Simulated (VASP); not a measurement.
# MgSi11N15 (a cell with a defect) in VASP: electric field gradients with PBE

Aim: the electric field gradients of MgSi11N15 (a cell with a defect) with PBE.

Everything below comes from runs of VASP 6.6.1. Logs are shortened: lines on timing, memory, paths and dates and some standing lists are left out, and cuts for length are marked.

### 1 The cell of the first run

The cell holds a defect, 27 atoms: a = 7.663 Å, b = 7.663 Å, c = 5.852 Å, α = 90.00°, β = 90.00°, γ = 120.00°.

### 2 Electric field gradients, PBE, collinear spin

Input file INCAR:

```
PREC = Accurate
ENCUT = 520
EDIFF = 1E-8
ISMEAR = 0
SIGMA = 0.01
LREAL = F
LASPH = T
NELM = 200
ALGO = Normal
ISIF = 2
LWAVE = F
LCHARG = F
ISPIN = 2
MAGMOM = 0 0 0 0 0 0 0 0 0 0 0 0.06 0.02 0 0 0 0.14 0 0 0.05 0 0.16 0.03 0.16 0.05 0.01 0
LORBIT = 11
NUPDOWN = 1.0
GGA = PE
LEFG = T
NBANDS = 84
GGA_COMPAT = F
```

Input file KPOINTS:

```
Automatic mesh
0
Gamma
  1 1 1
  0.25 0.25 0.25
```

Input file POSCAR:

```
MgSi11N15
1.0
    7.6633883346      0.0000000000      0.0000000000
   -3.8316941673      6.6366889768      0.0000000000
    0.0000000000      0.0000000000      5.8522779955
Si N Mg
11 15 1
Direct
    0.2293117219      0.8232099549      0.3757133751
    0.3898399553      0.2241208119      0.1261017532
    0.8198472423      0.5892701334      0.1263008450
    0.1744892568      0.4065978069      0.3689354915
    0.5932101939      0.7670511017      0.3739390006
    0.7647159539      0.1753322887      0.1260494254
    0.2289710681      0.8222993738      0.8749193691
    0.8321055143      0.5887520558      0.6254738534
    0.1754426589      0.4061738123      0.8798765722
    0.5931849022      0.7679644660      0.8741195620
    0.7753672400      0.1814413941      0.6242116009
    0.3349868776      0.6677633129      0.3684779026
    0.6557100518      0.3282339035      0.1297533877
    0.9665547308      0.6624118134      0.3717329646
    0.2935194932      0.9646742009      0.1252887776
    0.6776641420      0.7095746629      0.1238343464
    0.3260045974      0.3076879403      0.3592165122
    0.0225783677      0.3370714643      0.1235714359
    0.7013345231      0.0316636888      0.3780501178
    0.3345376724      0.6666944879      0.8772649216
    0.9657384535      0.6614189194      0.8805296440
    0.2968914473      0.9534067337      0.6256645254
    0.6709448483      0.6936599527      0.6248801158
    0.3280449627      0.3066628766      0.8903249105
    0.0347792143      0.3344033139      0.6249335399
    0.6986314651      0.0332352967      0.8724406415
    0.4489267753      0.2558909026      0.6233954083
```

Potentials or basis: VASP PAW PBE potentials, release 64 (Si, N, Mg).

Command:

```bash
$ cat potpaw_PBE.64/Si/POTCAR potpaw_PBE.64/N/POTCAR potpaw_PBE.64/Mg/POTCAR > POTCAR
$ mpirun -np 1 vasp_std > vasp.out
```

OUTCAR:

```text
PREC = Accurate
   ENCUT = 520
   EDIFF = 1E-8
   ISMEAR = 0
   LREAL = F
   LASPH = T
   NELM = 200
   ISIF = 2
   ISPIN = 2
   LORBIT = 11
   NUPDOWN = 1.0
   GGA = PE

 ion  position               nearest neighbor table
   1  0.229  0.823  0.376-  22 1.70  15 1.74  12 1.74  14 1.76   7 2.92   7 2.93   4 3.00   8 3.03
                             5 3.03   2 3.05   3 3.09  27 3.22
   2  0.390  0.224  0.126-  17 1.68  24 1.68  15 1.74  13 1.78  27 2.94  27 2.97   4 3.00   9 3.00
                             1 3.05   7 3.06   6 3.08   3 3.08
   3  0.820  0.589  0.126-  21 1.73  14 1.74  16 1.74  13 1.75   8 2.92   8 2.93   6 2.98   5 3.06
                            10 3.07   2 3.08   1 3.09   7 3.10
   4  0.174  0.407  0.369-  17 1.68  12 1.75  18 1.76  25 1.76   9 2.86   9 2.99   2 3.00   1 3.00
                             5 3.01  11 3.05   6 3.08  27 3.23
   5  0.593  0.767  0.374-  12 1.73  16 1.74  19 1.77  23 1.78  10 2.93  10 2.93   4 3.01   1 3.03
                             3 3.06   6 3.08  11 3.12   8 3.14
   6  0.765  0.175  0.126-  18 1.73  13 1.75  19 1.76  26 1.76  11 2.92  11 2.94   3 2.98   4 3.08
                             2 3.08   5 3.08  10 3.09   9 3.09
   7  0.229  0.822  0.875-  22 1.70  20 1.74  15 1.74  21 1.76   1 2.92   1 2.93   9 3.01  10 3.02
                             8 3.02   2 3.06   3 3.10  27 3.23
   8  0.832  0.589  0.625-  14 1.73  21 1.74  23 1.78  27 2.76   3 2.92  11 2.93   3 2.93   7 3.02
                             1 3.03  10 3.14   5 3.14
   9  0.175  0.406  0.880-  24 1.69  20 1.74  18 1.75  25 1.76   4 2.86   4 2.99   2 3.00   7 3.01
[... 8 lines left out ...]
  15  0.294  0.965  0.125-   2 1.74   1 1.74   7 1.74
  16  0.678  0.710  0.124-   5 1.74   3 1.74  10 1.74
  17  0.326  0.308  0.359-   4 1.68   2 1.68  27 1.95
  18  0.023  0.337  0.124-   6 1.73   9 1.75   4 1.76
  19  0.701  0.032  0.378-  11 1.75   6 1.76   5 1.77
  20  0.335  0.667  0.877-  10 1.73   9 1.74   7 1.74
  21  0.966  0.661  0.881-   3 1.73   8 1.74   7 1.76
  22  0.297  0.953  0.626-   7 1.70   1 1.70  27 2.01
  23  0.671  0.694  0.625-  10 1.77   5 1.78   8 1.78
  24  0.328  0.307  0.890-   2 1.68   9 1.69  27 1.95
  25  0.035  0.334  0.625-  11 1.73   9 1.76   4 1.76
  26  0.699  0.033  0.872-  11 1.75   6 1.76  10 1.77
  27  0.449  0.256  0.623-  17 1.95  24 1.95  22 2.01   8 2.76  11 2.83   2 2.94   2 2.97   1 3.22
                             9 3.22   4 3.23   7 3.23

  LATTYP: Found a hexagonal cell.
 ALAT       =     7.6633883346
 C/A-ratio  =     0.7636671587

  Lattice vectors:

 A1 = (   7.6633883346,   0.0000000000,   0.0000000000)
 A2 = (  -3.8316941673,   6.6366889768,   0.0000000000)
 A3 = (   0.0000000000,   0.0000000000,   5.8522779955)

[... 1154 lines left out ...]
     -1.39698      5.46339      2.19878         0.117842     -0.063910      0.049870
      2.12873      1.48742      0.73798        -0.080679      0.135663     -0.054434
      4.02490      3.91080      0.73915        -0.091095     -0.013251     -0.032844
     -0.22078      2.69846      2.15911        -0.043567      0.178557      0.000968
      1.60689      5.09068      2.18839         0.015120     -0.056649      0.095286
      5.18850      1.16363      0.73768         0.104535      0.016987     -0.106479
[... 19 lines left out ...]
      5.22654      0.22057      5.10577         0.057846     -0.010145      0.150392
      2.45980      1.69827      3.64828        -0.051738     -0.051947      0.036060
 -----------------------------------------------------------------------------------
    total drift:                                0.001017     -0.000192     -0.000039

  FREE ENERGIE OF THE ION-ELECTRON SYSTEM (eV)
  ---------------------------------------------------
  free  energy   TOTEN  =      -210.9449808606 eV

  energy  without entropy=     -210.9449808606  energy(sigma->0) =     -210.94498086

 Electric field gradients (V/A^2)
---------------------------------------------------------------------
 ion       V_xx      V_yy      V_zz      V_xy      V_xz      V_yz
---------------------------------------------------------------------
   1      10.647    12.523   -23.171     9.415    -2.214    -8.906
   2       8.339     9.398   -17.736    18.185     0.087    -0.501
   3       7.719    -4.483    -3.236    -2.213    -0.273     0.913
   4     -12.922     1.019    11.903    11.621     2.283    -3.245
   5     -13.749    14.382    -0.633    -9.162     5.230    -1.082
   6      -5.835     2.738     3.098     2.415     0.552     0.479
[... 19 lines left out ...]
  26     -49.050    23.129    25.921   -11.515     2.181    -4.063
  27       7.228     3.888   -11.115     6.317    -0.332     0.207
---------------------------------------------------------------------

 Electric field gradients after diagonalization (V/A^2)
 (convention: |V_zz| > |V_xx| > |V_yy|)
----------------------------------------------------------------------
 ion       V_xx      V_yy      V_zz     asymmetry (V_yy - V_xx)/ V_zz
----------------------------------------------------------------------
   1      22.508     2.761   -25.269       0.781
   2     -17.758    -9.305    27.063       0.312
   3      -5.237    -2.887     8.124       0.289
   4      12.850     7.058   -19.908       0.291
   5      17.469     0.307   -17.776       0.965
   6       3.860     2.627    -6.487       0.190
[... 19 lines left out ...]
  26      29.816    21.057   -50.873       0.172
  27     -11.129    -0.963    12.093       0.841
----------------------------------------------------------------------

           NMR quadrupolar parameters

 Cq : quadrupolar parameter    Cq=e*Q*V_zz/h
 eta: asymmetry parameters     (V_yy - V_xx)/ V_zz
 Q  : nuclear electric quadrupole moment in mb (millibarn)
----------------------------------------------------------------------
 ion       Cq(MHz)       eta       Q (mb)
----------------------------------------------------------------------
   1      -0.061       0.781       1.000
   2       0.065       0.312       1.000
   3       0.020       0.289       1.000
   4      -0.048       0.291       1.000
   5      -0.043       0.965       1.000
   6      -0.016       0.190       1.000
[... 19 lines left out ...]
  26      -0.123       0.172       1.000
  27       0.029       0.841       1.000
----------------------------------------------------------------------

 total charge

# of ion       s       p       d       tot
------------------------------------------
    1        0.678   0.978   0.000   1.655
    2        0.683   1.011   0.000   1.694
    3        0.675   0.967   0.000   1.642
    4        0.678   0.981   0.000   1.659
    5        0.670   0.946   0.000   1.616
    6        0.674   0.959   0.000   1.633
[... 19 lines left out ...]
   26        1.220   2.682   0.000   3.902
   27        0.192   0.208   0.074   0.474
--------------------------------------------------
tot         26.083  51.136   0.074  77.293

 magnetization (x)

# of ion       s       p       d       tot
------------------------------------------
    1       -0.001  -0.001   0.000  -0.002
    2       -0.002  -0.004   0.000  -0.006
    3       -0.000  -0.000   0.000  -0.000
    4       -0.001  -0.002   0.000  -0.003
    5       -0.000  -0.000   0.000  -0.000
    6       -0.000  -0.000   0.000  -0.000
[... 19 lines left out ...]
   26        0.000   0.009   0.000   0.009
   27       -0.001   0.001   0.002   0.002
--------------------------------------------------
tot          0.015   0.648   0.002   0.665
```

OSZICAR:

```text
N       E                     dE             d eps       ncg     rms          rms(c)
DAV:   1     0.566841693533E+03    0.56684E+03   -0.58745E+04  2024   0.132E+03
DAV:   2    -0.190738541189E+03   -0.75758E+03   -0.72756E+03  2492   0.283E+02
DAV:   3    -0.243027651912E+03   -0.52289E+02   -0.51902E+02  2440   0.774E+01
[... 14 lines left out ...]
DAV:  18    -0.210944978333E+03   -0.72320E-05   -0.60271E-06  2392   0.833E-03    0.448E-03
DAV:  19    -0.210944980353E+03   -0.20198E-05   -0.19600E-06  2224   0.442E-03    0.269E-03
DAV:  20    -0.210944980617E+03   -0.26405E-06   -0.43605E-07  2632   0.237E-03    0.164E-03
DAV:  21    -0.210944980839E+03   -0.22213E-06   -0.24822E-07  2136   0.160E-03    0.100E-03
DAV:  22    -0.210944980867E+03   -0.27945E-07   -0.17312E-07  2296   0.118E-03    0.642E-04
DAV:  23    -0.210944980861E+03    0.65029E-08   -0.29115E-08  2008   0.646E-04
   1 F= -.21094498E+03 E0= -.21094498E+03  d E =-.108850E-28  mag=     1.0000
```

stdout:

```text
POSCAR found type information on POSCAR SiN Mg
 POSCAR found :  3 types and      27 ions
 scaLAPACK will be used
 -----------------------------------------------------------------------------
|                                                                             |
[... 18 lines left out ...]
     0.0000487    -0.5259467     0.7512226     1.8557442     0.2240544    -0.0918258
     0.0000670    -0.5259467     0.7512226     1.8557442     0.2240544    -0.0918258
     0.0000923    -0.5259467     0.7512226     1.8557442     0.2240544    -0.0918258
[... 100 lines left out ...]
     0.0000353     7.6108179     0.1586430     0.8572240     4.2204037    12.8314923
     0.0000487     7.6108097     0.1586429     0.8572233     4.2203993    12.8314790
     0.0000670     7.6107962     0.1586428     0.8572222     4.2203921    12.8314568
     0.0000923     7.6107737     0.1586425     0
```

It took 9.4 min on 1 thread of Intel Xeon Platinum 8488C (Sapphire Rapids), shared host; peak memory 0.66 GiB.

Results:

```
Free energy                                           : -210.9450 eV
Pressure                                              : 2.6 GPa
Largest force                                         : 0.303 eV/Å
Net moment                                            : 1.00 μB per cell
Site moments                                          : Si -0.00, -0.01, +0.01, +0.00 (each value once); N +0.05, +0.02, +0.01, +0.00, +0.14, +0.15, +0.04 (each value once); Mg +0.00 μB
Largest electric field gradient by atom               : Si -25.3, +27.1, +8.1, -19.9, -17.8, -6.5, -24.7, -28.2, -17.5, -17.6, +21.5; N -38.3, -22.5, -48.7, -45.1, -50.5, -28.7, -48.2, -50.3, -49.4, +17.1, -47.8, -30.1, -39.0, -50.9 (each value once); Mg +12.1 V/Å²
Valence electrons inside the program's atomic spheres : Si 1.66, 1.69, 1.64, 1.62, 1.63, 1.65, 1.60, 1.61 (each value once); N 3.94, 3.91, 3.93, 3.92, 3.88, 3.90 (each value once); Mg 0.47
```

Forces on the atoms (eV/Å):
```
Si   0.118 -0.064  0.050
Si  -0.081  0.136 -0.054
Si  -0.091 -0.013 -0.033
Si  -0.044  0.179  0.001
Si   0.015 -0.057  0.095
Si   0.105  0.017 -0.106
Si   0.068 -0.019 -0.020
Si   0.053  0.110  0.081
Si   0.101  0.023 -0.037
Si   0.009 -0.008 -0.009
Si   0.141  0.002  0.146
N   -0.091 -0.090  0.033
N    0.038  0.049 -0.060
N   -0.012 -0.008  0.165
N   -0.004 -0.089 -0.002
N    0.027 -0.027  0.056
N    0.201 -0.155 -0.117
N   -0.152 -0.116  0.118
N   -0.073  0.141 -0.225
N   -0.030  0.013  0.089
N    0.045  0.027 -0.298
N   -0.066  0.097 -0.047
N   -0.091 -0.023 -0.062
N   -0.093 -0.002  0.108
N   -0.102 -0.060 -0.058
N    0.058 -0.010  0.150
Mg  -0.052 -0.052  0.036
```

Electric field gradients, principal values (V/Å²):
| atom | least | middle | greatest (by size) |
| --- | --- | --- | --- |
| 1 Si | 2.761 | 22.508 | -25.269 |
| 2 Si | -9.305 | -17.758 | 27.063 |
| 3 Si | -2.887 | -5.237 | 8.124 |
| 4 Si | 7.058 | 12.850 | -19.908 |
| 5 Si | 0.307 | 17.469 | -17.776 |
| 6 Si | 2.627 | 3.860 | -6.487 |
| 7 Si | 1.949 | 22.740 | -24.689 |
| 8 Si | 6.550 | 21.680 | -28.229 |
| 9 Si | 4.785 | 12.713 | -17.497 |
| 10 Si | 0.619 | 16.947 | -17.566 |
| 11 Si | -4.560 | -16.961 | 21.521 |
| 12 N | 14.266 | 24.021 | -38.287 |
| 13 N | 7.329 | 15.165 | -22.494 |
| 14 N | 19.429 | 29.311 | -48.740 |
| 15 N | 19.604 | 25.449 | -45.053 |
| 16 N | 22.827 | 27.650 | -50.476 |
| 17 N | 10.625 | 18.089 | -28.714 |
| 18 N | 21.947 | 26.209 | -48.155 |
| 19 N | 20.603 | 29.734 | -50.337 |
| 20 N | 14.696 | 23.637 | -38.333 |
| 21 N | 19.662 | 29.734 | -49.396 |
| 22 N | -1.145 | -15.986 | 17.131 |
| 23 N | 16.646 | 31.109 | -47.755 |
| 24 N | 10.913 | 19.172 | -30.085 |
| 25 N | 18.274 | 20.746 | -39.020 |
| 26 N | 21.057 | 29.816 | -50.873 |
| 27 Mg | -0.963 | -11.129 | 12.093 |

Caveat: the k points lie up to 0.54 Å⁻¹ apart; without QUAD_EFG the Cq values of the log hold for a quadrupole moment of 1 mb, not for the nuclei; the total moment is fixed, so each spin has its own Fermi level and the state may be an excited one.
